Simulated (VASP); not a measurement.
# BaAs2Ru2: the relaxed cell at several levels of theory, part 3 of 3

Aim: relax BaAs2Ru2 at several levels of theory and compare the cells. The starting structure is a computed structure from the Materials Project. The first relaxation on each setting starts from this cell expanded by 3 % in volume.

VASP 6.6.1.

Results so far: PBEsol 20.87 Å³ an atom; LDA 20.39 Å³ an atom; PBE 21.84 Å³ an atom; PBEsol + D3(BJ) 19.98 Å³ an atom; r2SCAN 21.62 Å³ an atom; r2SCAN + rVV10 21.35 Å³ an atom.

## 8. Relaxation with vdW-DF-cx (continued)

Level of this step: vdW-DF-cx; plane waves and PAW (Ba_sv, Ru_pv, As) (VASP).

OUTCAR, selected parts (step 8):

```text
  Total       -0.0264787     -0.0264787     -0.0245269      0.0000000     -0.0000000     -0.0000000
  in kB       -0.4047184     -0.4047184     -0.3748855      0.0000000     -0.0000000     -0.0000000
  external PRESSURE =      -0.3947741 kB  Pullay stress =       0.0000000 kB

 POSITION                                       TOTAL-FORCE (eV/Angst)
 -----------------------------------------------------------------------------------
      0.00000      0.00000      0.00000         0.000000     -0.000000      0.000000
      0.00000      2.08129     -3.02481        -0.000000      0.000000      0.000000
     -2.08129      0.00000     -3.02481         0.000000     -0.000000      0.000000
     -2.08129      2.08129     -1.78581         0.000000     -0.000000      0.003324
      0.00000      0.00000     -4.26381        -0.000000      0.000000     -0.003324
 -----------------------------------------------------------------------------------
    total drift:                                0.000000      0.000000     -0.000000

  FREE ENERGIE OF THE ION-ELECTRON SYSTEM (eV)
  ---------------------------------------------------
  free  energy   TOTEN  =       -22.9979914843 eV

  energy  without entropy=      -22.9964882569  energy(sigma->0) =      -22.99749041

[... 2 parts as in an earlier step ...]

[... 2 further parts left out ...]
[key lines of the parts left out:]
E-fermi :   6.6200
```

With vdW-DF-cx the relaxed cell holds 20.964 Å³ an atom, -3.02 % against the starting cell, with a = 4.163 Å and c = 12.099 Å. That is +0.45 % from PBEsol.

## 9. Relaxation with PBE + D3(BJ)

This run starts from the cell of an earlier relaxation, which isn't shown; the restart sets up the plane waves anew.

INCAR

```
SYSTEM = BaAs2Ru2
PREC = Accurate
ENCUT = 450
EDIFF = 1E-06
NELM = 100
ISMEAR = 1
SIGMA = 0.15
LREAL = .FALSE.
ALGO = Normal
GGA = PE
IVDW = 12
NBANDS = 30
LASPH = .TRUE.
LORBIT = 11
LWAVE = .FALSE.
LCHARG = .FALSE.
KPAR = 8
IBRION = 2
NSW = 50
ISIF = 3
EDIFFG = -0.006
```

POSCAR

```
BaAs2Ru2
1.0
   -4.1630189683      0.0000000000      0.0000000000
    0.0000000000      4.1630189683      0.0000000000
    2.0815094842     -2.0815094842     -6.0427033141
Ba Ru As
1 2 2
Direct
    0.0000000000      0.0000000000      0.0000000000
    0.2500000000      0.7500000000      0.5000000000
    0.7500000000      0.2500000000      0.5000000000
    0.6472741890      0.6472741890      0.2945483781
    0.3527258110      0.3527258110      0.7054516219
```

KPOINTS

```
Automatic mesh
0
Gamma
8 8 8
0 0 0
```

The projector-augmented-wave data sets are Ba_sv, Ru_pv and As (PBE family, release 64).

Launch:

```bash
mpirun -np 8 vasp_std
```

The program printed:

```text
[... set-up lines as in an earlier step ...]
 entering main loop
       N       E                     dE             d eps       ncg     rms          rms(c)
DAV:   1     0.385314097067E+03    0.38531E+03   -0.24249E+04  3948   0.137E+03
DAV:   2    -0.139286342976E+02   -0.39924E+03   -0.38224E+03  4134   0.370E+02
DAV:   3    -0.335411078983E+02   -0.19612E+02   -0.18991E+02  4650   0.747E+01
DAV:   4    -0.339877154140E+02   -0.44661E+00   -0.44515E+00  4634   0.969E+00
[...]
DAV:  12    -0.330229884172E+02   -0.15730E-04   -0.50370E-05  4552   0.353E-02    0.140E-02
DAV:  13    -0.330229871722E+02    0.12449E-05   -0.77559E-06  3744   0.184E-02    0.300E-03
DAV:  14    -0.330229867346E+02    0.43763E-06   -0.10630E-06  2726   0.544E-03
   1 F= -.35283692E+02 E0= -.35283193E+02  d E =-.352837E+02
[...]
reached required accuracy - stopping structural energy minimisation
```

Run time: 14 s. Hardware: 8 MPI ranks of Intel Xeon 6975P-C (Granite Rapids), shared host; peak memory 2.5 GiB; 1.8 min of CPU time.

From OUTCAR (step 9):

```text
 Edisp (eV)   -2.26071

  Total      -0.00511    -0.00511    -0.02161     0.00000    -0.00000     0.00000
  in kB      -0.07822    -0.07822    -0.33061     0.00000    -0.00000     0.00000
  external pressure =       -0.16 kB  Pullay stress =        0.00 kB

 POSITION                                       TOTAL-FORCE (eV/Angst)
 -----------------------------------------------------------------------------------
      0.00000      0.00000      0.00000         0.000000     -0.000000     -0.000000
      0.00000      2.08151     -3.02135         0.000000      0.000000     -0.000000
     -2.08151     -0.00000     -3.02135        -0.000000     -0.000000     -0.000000
     -2.08151      2.08151     -1.77987        -0.000000      0.000000      0.004994
     -0.00000      0.00000     -4.26283         0.000000     -0.000000     -0.004994
 -----------------------------------------------------------------------------------
    total drift:                                0.000000      0.000000     -0.000000

  FREE ENERGIE OF THE ION-ELECTRON SYSTEM (eV)
  ---------------------------------------------------
  free  energy   TOTEN  =       -35.2836919694 eV

  energy  without entropy=      -35.2821958707  energy(sigma->0) =      -35.28319327

[... 2 parts as in an earlier step ...]

[... 2 further parts left out ...]
[key lines of the parts left out:]
E-fermi :   6.7419
```

The log as kept lacks single lines of electronic cycles.

With PBE + D3(BJ) the relaxed cell holds 20.945 Å³ an atom, -3.11 % against the starting cell, with a = 4.163 Å and c = 12.085 Å. That is +0.35 % from PBEsol.

## 10. The runs compared

```
          level  volume (Å³/atom)  against the starting cell (%)   a (Å)    c (Å)  pressure left (GPa)  core minutes
         PBEsol            20.871                          -3.45   4.149  12.1244                -0.01          16.8
            LDA            20.393                          -5.67  4.1225  11.9995                -0.02          17.7
            PBE            21.843                           1.04  4.1995  12.3861                -0.03          12.0
PBEsol + D3(BJ)            19.976                          -7.59  4.1199  11.7692                -0.04          21.2
         r2SCAN            21.624                           0.03  4.1677  12.4491                 0.01          38.1
 r2SCAN + rVV10            21.345                          -1.26  4.1589  12.3407                -0.01          76.5
      vdW-DF-cx            20.964                          -3.02  4.1626  12.0993                -0.04          62.0
   PBE + D3(BJ)            20.945                          -3.11   4.163  12.0854                -0.02          13.3
```

Core minutes are wall time times ranks, summed over the relaxations behind a row (those for a bulk modulus apart), on shared hosts.

## 11. Results

```
volume, PBEsol          : 20.87 Å³/atom
volume, LDA             : 20.39 Å³/atom
volume, PBE             : 21.84 Å³/atom
volume, PBEsol + D3(BJ) : 19.98 Å³/atom
volume, r2SCAN          : 21.62 Å³/atom
volume, r2SCAN + rVV10  : 21.35 Å³/atom
volume, vdW-DF-cx       : 20.96 Å³/atom
volume, PBE + D3(BJ)    : 20.94 Å³/atom
```

What this shows: Across 8 levels the volume of BaAs2Ru2 spans 9.3 %, from 19.98 Å³ an atom (PBEsol + D3(BJ)) to 21.84 Å³ (PBE). Adding D3(BJ) to PBEsol changes the volume by -4.3 %. Adding rVV10 to r2SCAN changes the volume by -1.3 %. Adding D3(BJ) to PBE changes the volume by -4.1 %. All runs keep the symmetry of the start, so they can't find a distortion of lower symmetry. Further runs on this material are not shown.

[Lines on the potential files, build, host, timing and source positions are cut from VASP's logs without a mark.]

[Logs are printed without paths, hosts, clocks, repeated set-up lines and the standing remarks that a program may print on its own settings, such as how far it seeks lower states.]

[Hosts, paths, dates, database ids (printed as entryN), source tags and the programs' standing remarks are cut or masked in the printed files.]
